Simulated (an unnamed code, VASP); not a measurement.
# Cross-check of Cs3Bi2Br9 between VASP and the unnamed code, part 3 of 3

Wanted: the spread between two codes on one cell, functional and k mesh.

VASP 6.6.1 and the unnamed code.

So far. Step 2 (VASP: band structure, LDA): The run ends at a pressure of -1.31 GPa, with forces up to 0.26 eV/Å. Step 6 (VASP: band structure, r2SCAN): The run ends at a pressure of 0.52 GPa, with forces up to 0.23 eV/Å.

## 7. Side by side

What differs besides the data sets and the points named for the pairs above, as far as they apply: VASP keeps PBE cores, the unnamed code makes them for the functional; the cutoff is 500 eV in the unnamed code and 350 eV in VASP. Total energies have different zeros and are not compared.

Compared:

| quantity | unnamed code | VASP | difference |
| --- | --- | --- | --- |
| pressure (GPa) | 0.62 | 0.52 | +0.10 |
| gap over the path points (eV) | 2.888 | 2.889 | -0.001 |

Forces on 10 of the 14 atoms, picked by the larger force of the two programs (eV/Å; atoms numbered as in POSCAR):

| atom | unnamed code x, y, z | VASP x, y, z |
| --- | --- | --- |
| Bi1 | 0.000, 0.000, 0.208 | 0.000, 0.000, 0.225 |
| Bi2 | 0.000, 0.000, -0.208 | 0.000, 0.000, -0.225 |
| Cs4 | 0.000, 0.000, 0.013 | 0.000, 0.000, 0.012 |
| Cs5 | 0.000, 0.000, -0.013 | 0.000, 0.000, -0.012 |
| Br6 | 0.156, 0.090, -0.091 | 0.163, 0.094, -0.097 |
| Br7 | -0.156, 0.090, -0.091 | -0.163, 0.094, -0.097 |
| Br8 | 0.000, -0.180, -0.091 | 0.000, -0.188, -0.097 |
| Br9 | 0.000, 0.180, 0.091 | 0.000, 0.188, 0.097 |
| Br10 | 0.156, -0.090, 0.091 | 0.163, -0.094, 0.097 |
| Br11 | -0.156, -0.090, 0.091 | -0.163, -0.094, 0.097 |

Levels at points of the path, from each program's valence-band top (eV; 4 filled, then empty):

| k (reciprocal lattice) | unnamed code | VASP |
| --- | --- | --- |
| 0.000 0.000 0.000 | -0.84 -0.84 -0.79 0.00 2.89 3.58 3.58 | -0.83 -0.83 -0.78 0.00 2.89 3.58 3.58 |
| 0.143 0.000 0.000 | -0.91 -0.82 -0.76 0.00 3.06 3.52 3.57 | -0.90 -0.81 -0.75 0.00 3.06 3.53 3.57 |
| 0.286 0.000 0.000 | -0.95 -0.89 -0.71 -0.06 3.33 3.54 3.56 | -0.94 -0.88 -0.70 -0.06 3.33 3.54 3.56 |
| 0.500 0.000 0.000 | -1.01 -0.68 -0.66 -0.31 3.52 3.54 3.59 | -1.00 -0.67 -0.65 -0.30 3.52 3.54 3.59 |
| 0.476 0.048 0.000 | -1.00 -0.68 -0.65 -0.31 3.46 3.55 3.63 | -0.99 -0.67 -0.64 -0.30 3.47 3.55 3.64 |
| 0.405 0.190 0.000 | -0.91 -0.75 -0.57 -0.32 3.24 3.68 3.77 | -0.90 -0.74 -0.56 -0.32 3.25 3.68 3.77 |
| 0.357 0.286 0.000 | -0.86 -0.81 -0.48 -0.38 3.16 3.77 3.79 | -0.85 -0.80 -0.47 -0.37 3.17 3.77 3.79 |
| 0.286 0.286 0.000 | -0.83 -0.81 -0.56 -0.31 3.19 3.76 3.76 | -0.82 -0.80 -0.55 -0.30 3.19 3.76 3.76 |
| 0.190 0.190 0.000 | -0.89 -0.79 -0.79 -0.10 3.36 3.56 3.56 | -0.89 -0.78 -0.78 -0.09 3.37 3.56 3.56 |
| 0.048 0.048 0.000 | -0.87 -0.82 -0.78 0.00 2.95 3.56 3.58 | -0.86 -0.81 -0.77 0.00 2.95 3.56 3.58 |

The forces differ by 5.2 meV/Å r.m.s., which is 5.6 % of the r.m.s. force of 0.09 eV/Å (both taken over all components). Among the levels compared (up to four filled and three empty ones at each point), filled levels agree within 12 meV and empty ones within 6 meV.

## 8. VASP: band structure, LDA, spin-orbit coupling

Levels along a path test the potential and the projectors away from the mesh points.

INCAR

```
SYSTEM = Cs3Bi2Br9
PREC = Accurate
ENCUT = 350
EDIFF = 1E-06
NELM = 100
ISMEAR = 0
SIGMA = 0.03
LREAL = .FALSE.
ALGO = Normal
GGA = CA
LNONCOLLINEAR = .TRUE.
MAGMOM = 0 0 0 0 0 0 0 0 0 0 0 0 0 0 0 0 0 0 0 0 0 0 0 0 0 0 0 0 0 0 0 0 0 0 0 0 0 0 0 0 0 0
NBANDS = 148
GGA_COMPAT = .FALSE.
LASPH = .TRUE.
LSORBIT = .TRUE.
LORBIT = 11
LWAVE = .FALSE.
LCHARG = .FALSE.
KPAR = 4
NCORE = 2
```

POSCAR

```
Cs3Bi2Br9
1.0
    7.9720000000      0.0000000000      0.0000000000
   -3.9860000000      6.9039545190      0.0000000000
    0.0000000000      0.0000000000      9.8670000000
Bi Cs Br
2 3 9
Direct
    0.3333333333      0.6666666667      0.8082000000
    0.6666666667      0.3333333333      0.1918000000
    0.0000000000      0.0000000000      0.0000000000
    0.3333333333      0.6666666667      0.3331000000
    0.6666666667      0.3333333333      0.6669000000
    0.6646999999      0.8323499999      0.6606000000
    0.1676500001      0.8323499999      0.6606000000
    0.1676500001      0.3353000001      0.6606000000
    0.8323499999      0.6646999999      0.3394000000
    0.8323499999      0.1676500001      0.3394000000
    0.3353000001      0.1676500001      0.3394000000
    0.0000000000      0.5000000000      0.0000000000
    0.5000000000      0.0000000000      0.0000000000
    0.5000000000      0.5000000000      0.0000000000
```

KPOINTS

```
Automatic mesh
0
Gamma
4 4 2
0 0 0
```

KPOINTS_OPT

```
Line mode
8
Line-mode
Reciprocal
  0.00000000   0.00000000   0.00000000 GAMMA
  0.50000000   0.00000000   0.00000000 M

  0.50000000   0.00000000   0.00000000 M
  0.33333333   0.33333333   0.00000000 K

  0.33333333   0.33333333   0.00000000 K
  0.00000000   0.00000000   0.00000000 GAMMA

  0.00000000   0.00000000   0.00000000 GAMMA
  0.00000000   0.00000000   0.50000000 A

  0.00000000   0.00000000   0.50000000 A
  0.50000000   0.00000000   0.50000000 L

  0.50000000   0.00000000   0.50000000 L
  0.33333333   0.33333333   0.50000000 H

  0.33333333   0.33333333   0.50000000 H
  0.00000000   0.00000000   0.50000000 A

  0.50000000   0.00000000   0.50000000 L
  0.50000000   0.00000000   0.00000000 M

  0.33333333   0.33333333   0.00000000 K
  0.33333333   0.33333333   0.50000000 H
```

The projector-augmented-wave data sets are Bi_d, Cs_sv and Br (LDA family, release 64).

On the command line:

```console
$ mpirun -np 8 vasp_ncl
```

Numbers of over 12 decimals in the logs are rounded to 6 here.

The program printed:

```text
[... set-up lines as in an earlier step ...]
 entering main loop
       N       E                     dE             d eps       ncg     rms          rms(c)
DAV:   1     0.916828459419E+03    0.91683E+03   -0.41769E+04  2552   0.106E+03
DAV:   2     0.634307256301E+02   -0.85340E+03   -0.82612E+03  2944   0.268E+02
DAV:   3    -0.471429928416E+02   -0.11057E+03   -0.10970E+03  2848   0.124E+02
DAV:   4    -0.517789898696E+02   -0.46360E+01   -0.46133E+01  2792   0.315E+01
[...]
DAV:  12    -0.502694828342E+02   -0.11201E-04   -0.53709E-05  2984   0.315E-02    0.229E-02
DAV:  13    -0.502694914665E+02   -0.86323E-05   -0.34218E-05  2736   0.171E-02    0.105E-02
DAV:  14    -0.502694910129E+02    0.45360E-06   -0.38620E-06  2664   0.870E-03
   1 F= -.50269491E+02 E0= -.50269491E+02  d E =-.203204E-11  mag=    -0.0000     0.0000    -0.0000
 Start KPOINTS_OPT (optional k-point list driver)
k-point batch [1-8\72]
       N       E                     dE             ncg
DAV:   1    -0.527592759526E+03   -0.55185E+04     2560
DAV:   2    -0.733334977987E+04   -0.68058E+04     2872
DAV:   3    -0.823262919814E+04   -0.89928E+03     2864
DAV:   4    -0.826940347523E+04   -0.36774E+02     2856
DAV:   5    -0.827093688063E+04   -0.15334E+01     3168
DAV:   6    -0.827097874649E+04   -0.41866E-01     3240
DAV:   7    -0.827098048610E+04   -0.17396E-02     3528
DAV:   8    -0.827098053476E+04   -0.48664E-04     3392
DAV:   9    -0.827098053546E+04   -0.70091E-06     2128
[...]
k-point batch [65-72\72]
       N       E                     dE             ncg
DAV:   1    -0.537813532171E+03   -0.13682E+05     2560
DAV:   2    -0.737929099859E+04   -0.68415E+04     2944
DAV:   3    -0.825092537048E+04   -0.87163E+03     2880
DAV:   4    -0.828509185960E+04   -0.34166E+02     2816
DAV:   5    -0.828659841343E+04   -0.15066E+01     3216
DAV:   6    -0.828663605588E+04   -0.37642E-01     3136
DAV:   7    -0.828663787262E+04   -0.18167E-02     3648
DAV:   8    -0.828663792368E+04   -0.51057E-04     3336
DAV:   9    -0.828663792424E+04   -0.56007E-06     2016
```

From OUTCAR (step 8):

```text
  Total       -4.0253601     -4.0253601     -4.3759838      0.0000000      0.0000000     -0.0000000
  in kB      -11.8758575    -11.8758575    -12.9102885      0.0000000      0.0000000     -0.0000000
  external PRESSURE =     -12.2206679 kB  Pullay stress =       0.0000000 kB

 POSITION                                       TOTAL-FORCE (eV/Angst)
 -----------------------------------------------------------------------------------
     -0.00000      4.60264      7.97451         0.000000     -0.000000      0.293015
      3.98600      2.30132      1.89249         0.000000     -0.000000     -0.293015
      0.00000      0.00000      0.00000        -0.000000     -0.000000     -0.000000
     -0.00000      4.60264      3.28670        -0.000000     -0.000000      0.010265
      3.98600      2.30132      6.58030         0.000000     -0.000000     -0.010265
      1.98124      5.74651      6.51814         0.098360      0.056788     -0.074419
     -1.98124      5.74651      6.51814        -0.098360      0.056788     -0.074419
      0.00000      2.31490      6.51814         0.000000     -0.113577     -0.074419
      3.98600      4.58906      3.34886        -0.000000      0.113577      0.074419
      5.96724      1.15745      3.34886         0.098360     -0.056788      0.074419
      2.00476      1.15745      3.34886        -0.098360     -0.056788      0.074419
     -1.99300      3.45198      0.00000        -0.000000     -0.000000     -0.000000
      3.98600      0.00000      0.00000        -0.000000     -0.000000     -0.000000
      1.99300      3.45198      0.00000         0.000000     -0.000000     -0.000000
 -----------------------------------------------------------------------------------
[...]
7       -0.000   0.000   0.000   0.000
    8        0.000  -0.000  -0.000  -0.000
    9        0.000  -0.000  -0.000  -0.000
   10       -0.000   0.000   0.000   0.000
   11       -0.000   0.000   0.000   0.000
   12       -0.000  -0.000  -0.000  -0.000
   13        0.000   0.000   0.000   0.000
   14       -0.000  -0.000  -0.000  -0.000
--------------------------------------------------
tot          0.000  -0.000  -0.000  -0.000

 magnetization (y)
# of ion       s       p       d       tot
------------------------------------------
    1        0.000  -0.000   0.000   0.000
    2       -0.000   0.000   0.000  -0.000
    3        0.000   0.000   0.000   0.000
    4        0.000   0.000   0.000   0.000
    5        0.000   0.000   0.000   0.000
    6        0.000  -0.000  -0.000  -0.000
    7       -0.000   0.000   0.000   0.000
    8        0.000   0.000   0.000   0.000
    9        0.000   0.000   0.000   0.000
   10       -0.000   0.000   0.000   0.000
   11        0.000  -0.000  -0.000  -0.000
   12        0.000   0.000   0.000   0.000
   13        0.000  -0.000   0.000  -0.000
   14       -0.000  -0.000  -0.000  -0.000
--------------------------------------------------
tot         -0.000  -0.000   0.000  -0.000

 magnetization (z)
# of ion       s       p       d       tot
------------------------------------------
    1        0.000   0.000   0.000   0.000
    2        0.000   0.000   0.000   0.000
    3       -0.000  -0.000   0.000  -0.000
    4        0.000   0.000   0.000   0.000
    5        0.000   0.000   0.000   0.000
    6       -0.000   0.000   0.000  -0.000
    7        0.000   0.000  -0.000   0.000
    8        0.000  -0.000   0.000  -0.000
    9        0.000   0.000   0.000   0.000
   10        0.000  -0.000  -0.000  -0.000
   11       -0.000   0.000   0.000  -0.000
   12       -0.000   0.000   0.000   0.000
   13        0.000   0.000  -0.000   0.000
   14       -0.000  -0.000   0.000  -0.000
--------------------------------------------------
tot          0.000  -0.000  -0.000  -0.000

[... 1 part as in an earlier step ...]

[... 2 further parts left out ...]
[key lines of the parts left out:]
E-fermi :   0.3807
```

VASP adds spin-orbit coupling inside the spheres on scalar-relativistic partial waves, which describe the 6p1/2 states imperfectly, so such gaps can be off by a tenth of an eV or more.

## 9. The unnamed code: band structure, LDA, spin-orbit coupling

The same cell, functional (in two slightly different forms), mesh and smearing now go to the unnamed code, which takes its cutoff from its data sets.

input.yaml

```yaml
crystal:
  lattice:
    - [7.972, 0.0, 0.0]
    - [-3.986, 6.903954519, 0.0]
    - [0.0, 0.0, 9.867]
  atoms:
    - { symbol: Bi, position: [0.3333333333, 0.6666666667, 0.8082] }
    - { symbol: Bi, position: [0.6666666667, 0.3333333333, 0.1918] }
    - { symbol: Cs, position: [0.0, 0.0, 0.0] }
    - { symbol: Cs, position: [0.3333333333, 0.6666666667, 0.3331] }
    - { symbol: Cs, position: [0.6666666667, 0.3333333333, 0.6669] }
    - { symbol: Br, position: [0.6646999999, 0.8323499999, 0.6606] }
    - { symbol: Br, position: [0.1676500001, 0.8323499999, 0.6606] }
    - { symbol: Br, position: [0.1676500001, 0.3353000001, 0.6606] }
    - { symbol: Br, position: [0.8323499999, 0.6646999999, 0.3394] }
    - { symbol: Br, position: [0.8323499999, 0.1676500001, 0.3394] }
    - { symbol: Br, position: [0.3353000001, 0.1676500001, 0.3394] }
    - { symbol: Br, position: [0.0, 0.5, 0.0] }
    - { symbol: Br, position: [0.5, 0.0, 0.0] }
    - { symbol: Br, position: [0.5, 0.5, 0.0] }
hamiltonian:
  xc: lda
  pseudopotentials: { kind: paw_fr }
magnetization:
  noncollinear: true
  spin_orbit: true
kpoints:
  mp_grid: { grid: [4, 4, 2] }
  band_path:
    path:
      - [0.0, 0.0, 0.0]
      - [0.14286, 0.0, 0.0]
      - [0.28571, 0.0, 0.0]
      - [0.5, 0.0, 0.0]
      - [0.47619, 0.04762, 0.0]
      - [0.40476, 0.19048, 0.0]
      - [0.35714, 0.28571, 0.0]
      - [0.28571, 0.28571, 0.0]
      - [0.19048, 0.19048, 0.0]
      - [0.04762, 0.04762, 0.0]
      - [0.0, 0.0, 0.0]
      - [0.0, 0.0, 0.14286]
      - [0.0, 0.0, 0.35714]
      - [0.0, 0.0, 0.5]
      - [0.14286, 0.0, 0.5]
      - [0.28571, 0.0, 0.5]
      - [0.5, 0.0, 0.5]
      - [0.47619, 0.04762, 0.5]
      - [0.40476, 0.19048, 0.5]
      - [0.35714, 0.28571, 0.5]
      - [0.33333, 0.33333, 0.5]
      - [0.19048, 0.19048, 0.5]
      - [0.09524, 0.09524, 0.5]
      - [0.5, 0.0, 0.5]
      - [0.5, 0.0, 0.35714]
      - [0.5, 0.0, 0.14286]
      - [0.5, 0.0, 0.0]
      - [0.33333, 0.33333, 0.14286]
      - [0.33333, 0.33333, 0.28571]
      - [0.33333, 0.33333, 0.5]
    npoints: 1
scf:
  occupations: { method: gaussian, width: 0.03 }
  n_extra_bands: 26
output:
  forces: true
  stress: true
  eigenvalues: true
```

On the command line:

```console
$ dft run input.yaml --threads 4 --pin off --max-ram 9216MiB --backend cpu --events-out ev --progress --plain --runs-dir out
```

The program printed:

```text
[...]
non-collinear run that drives no moment, with spin-orbit: no starting moment large enough to seed its density (crystal.atoms[].spin), no starting occupations that ask for one, no magnetisation constraint and no magnetic field, so the semilocal B_xc is pinned to zero
Crystal: 14 atoms, lattice volume = 543.063 Å³
Basis set: ecut = 420 eV, 10647 PW (Γ)
[...]
k-point 0: bands = [... 116 lower, 2.1146, 2.1146, 2.6996, 2.6996, 4.4731, 4.4731, 5.8175, 5.8175, ... 22 higher]
  k-point 1: bands = [... 116 lower, 2.2547, 2.2547, 2.2677, 2.2677, 4.3323, 4.3323, 5.7327, 5.7327, ... 22 higher]
  k-point 2: bands = [... 116 lower, 2.1053, 2.1053, 2.6790, 2.6790, 4.7229, 4.7229, 5.5171, 5.5171, ... 22 higher]
  k-point 7: bands = [... 116 lower, 2.2630, 2.2630, 2.4441, 2.4441, 4.9155, 4.9155, 5.4308, 5.4308, ... 22 higher]
[key lines of the parts left out:]
SCF converged after 9 iterations
Magnetization: |M| = 0.0000 μB,  M = (+0.0000, +0.0000, +0.0000) μB
Free energy (F): -65042.632535 eV
Fermi energy:    3.515916 eV
P = ⅓ Tr σ = -1.1692 GPa (-11.692 kbar)
```

It took 4.7 min on 4 threads of Arm Neoverse V2, shared host; peak memory 5.2 GiB; 18 min of CPU time.

## 10. Differences

What differs besides the data sets and the points named for the pairs above, as far as they apply: spin-orbit coupling enters by fully relativistic files in the unnamed code and inside the spheres in VASP. Total energies have different zeros and are not compared.

Both answers:

| quantity | unnamed code | VASP | difference |
| --- | --- | --- | --- |
| pressure (GPa) | -1.17 | -1.22 | +0.05 |
| gap over the path points (eV) | 1.625 | 1.737 | -0.111 |

Forces on 10 of the 14 atoms, picked by the larger force of the two programs (eV/Å; atoms numbered as in POSCAR):

| atom | unnamed code x, y, z | VASP x, y, z |
| --- | --- | --- |
| Bi1 | 0.000, 0.000, 0.272 | 0.000, 0.000, 0.293 |
| Bi2 | 0.000, 0.000, -0.272 | 0.000, 0.000, -0.293 |
| Cs4 | 0.000, 0.000, 0.008 | 0.000, 0.000, 0.010 |
| Cs5 | 0.000, 0.000, -0.008 | 0.000, 0.000, -0.010 |
| Br6 | 0.085, 0.049, -0.066 | 0.098, 0.057, -0.074 |
| Br7 | -0.085, 0.049, -0.066 | -0.098, 0.057, -0.074 |
| Br8 | 0.000, -0.098, -0.066 | 0.000, -0.114, -0.074 |
| Br9 | 0.000, 0.098, 0.066 | 0.000, 0.114, 0.074 |
| Br10 | 0.085, -0.049, 0.066 | 0.098, -0.057, 0.074 |
| Br11 | -0.085, -0.049, 0.066 | -0.098, -0.057, 0.074 |

Levels at points of the path, from each program's valence-band top (eV; 8 filled, then empty):

| k (reciprocal lattice) | unnamed code | VASP |
| --- | --- | --- |
| 0.000 0.000 0.000 | -0.68 -0.68 -0.67 -0.67 -0.59 -0.59 -0.01 -0.01 1.77 1.77 3.11 3.11 3.16 3.16 | -0.68 -0.68 -0.67 -0.67 -0.60 -0.60 -0.01 -0.01 1.87 1.87 3.15 3.15 3.25 3.25 |
| 0.143 0.000 0.000 | -0.73 -0.73 -0.67 -0.67 -0.61 -0.61 0.00 0.00 1.87 1.87 2.94 2.94 3.27 3.27 | -0.73 -0.73 -0.67 -0.67 -0.62 -0.62 0.00 0.00 1.98 1.98 3.04 3.04 3.27 3.27 |
| 0.286 0.000 0.000 | -0.78 -0.78 -0.74 -0.74 -0.60 -0.60 -0.05 -0.05 2.06 2.06 2.77 2.77 3.43 3.43 | -0.79 -0.79 -0.75 -0.75 -0.60 -0.60 -0.05 -0.05 2.17 2.17 2.87 2.87 3.41 3.41 |
| 0.500 0.000 0.000 | -0.84 -0.84 -0.60 -0.60 -0.58 -0.58 -0.27 -0.27 2.25 2.25 2.60 2.60 3.54 3.54 | -0.84 -0.84 -0.60 -0.60 -0.58 -0.58 -0.27 -0.27 2.36 2.36 2.70 2.70 3.52 3.52 |
| 0.476 0.048 0.000 | -0.83 -0.83 -0.60 -0.60 -0.57 -0.57 -0.27 -0.27 2.25 2.25 2.60 2.60 3.55 3.55 | -0.84 -0.84 -0.60 -0.60 -0.57 -0.57 -0.27 -0.27 2.36 2.36 2.70 2.70 3.52 3.52 |
| 0.405 0.190 0.000 | -0.78 -0.78 -0.66 -0.66 -0.50 -0.50 -0.28 -0.28 2.20 2.20 2.61 2.61 3.60 3.60 | -0.78 -0.78 -0.66 -0.66 -0.50 -0.50 -0.28 -0.28 2.31 2.31 2.72 2.72 3.58 3.58 |
| 0.357 0.286 0.000 | -0.74 -0.74 -0.71 -0.71 -0.42 -0.42 -0.33 -0.33 2.17 2.17 2.62 2.62 3.63 3.63 | -0.74 -0.74 -0.71 -0.71 -0.42 -0.42 -0.33 -0.33 2.27 2.27 2.74 2.74 3.61 3.61 |
| 0.286 0.286 0.000 | -0.73 -0.73 -0.71 -0.71 -0.49 -0.49 -0.27 -0.27 2.18 2.18 2.62 2.62 3.61 3.61 | -0.73 -0.73 -0.71 -0.71 -0.49 -0.49 -0.27 -0.27 2.28 2.28 2.74 2.74 3.60 3.60 |
| 0.190 0.190 0.000 | -0.78 -0.78 -0.69 -0.69 -0.64 -0.64 -0.08 -0.08 2.11 2.11 2.71 2.71 3.47 3.47 | -0.78 -0.78 -0.69 -0.69 -0.64 -0.64 -0.08 -0.08 2.23 2.23 2.81 2.81 3.44 3.44 |
| 0.048 0.048 0.000 | -0.70 -0.70 -0.66 -0.66 -0.60 -0.60 0.00 0.00 1.81 1.81 3.03 3.03 3.22 3.22 | -0.70 -0.70 -0.66 -0.66 -0.61 -0.61 0.00 0.00 1.91 1.91 3.11 3.11 3.25 3.25 |

The forces differ by 8.0 meV/Å r.m.s., which is 9.8 % of the r.m.s. force of 0.08 eV/Å (both taken over all components). Among the levels compared (up to four filled and three empty ones at each point), filled levels agree within 9 meV and empty ones within 121 meV. The unnamed code's pressure holds a Pulay correction of 0.02 GPa; VASP's holds none.

## 11. Summary of results

```
difference in gap over the path points (band structure, LDA)                      : 0.011 eV
r.m.s. force difference (band structure, LDA)                                     : 11 meV/Å
difference in gap over the path points (band structure, r2SCAN)                   : -0.0011 eV
difference in gap over the path points (band structure, LDA, spin-orbit coupling) : -0.11 eV
r.m.s. force difference (band structure, LDA, spin-orbit coupling)                : 8.0 meV/Å
```

In words: The difference in gap over the path points is -0.11 eV (band structure, LDA, spin-orbit coupling), beyond the 0.08 eV picked in this series as the mark of a large difference. 1 further run on this material is not shown. How closely two codes agree says nothing of how well the functional describes the real material.

[Lines on the potential files, build, host, timing and source positions are cut from VASP's logs without a mark.]

[Logs are printed without paths, hosts, clocks, repeated set-up lines and the standing remarks that a program may print on its own settings, such as how far it seeks lower states.]

[Hosts, paths, dates, database ids (printed as entryN), source tags and the programs' standing remarks are cut or masked in the printed files.]
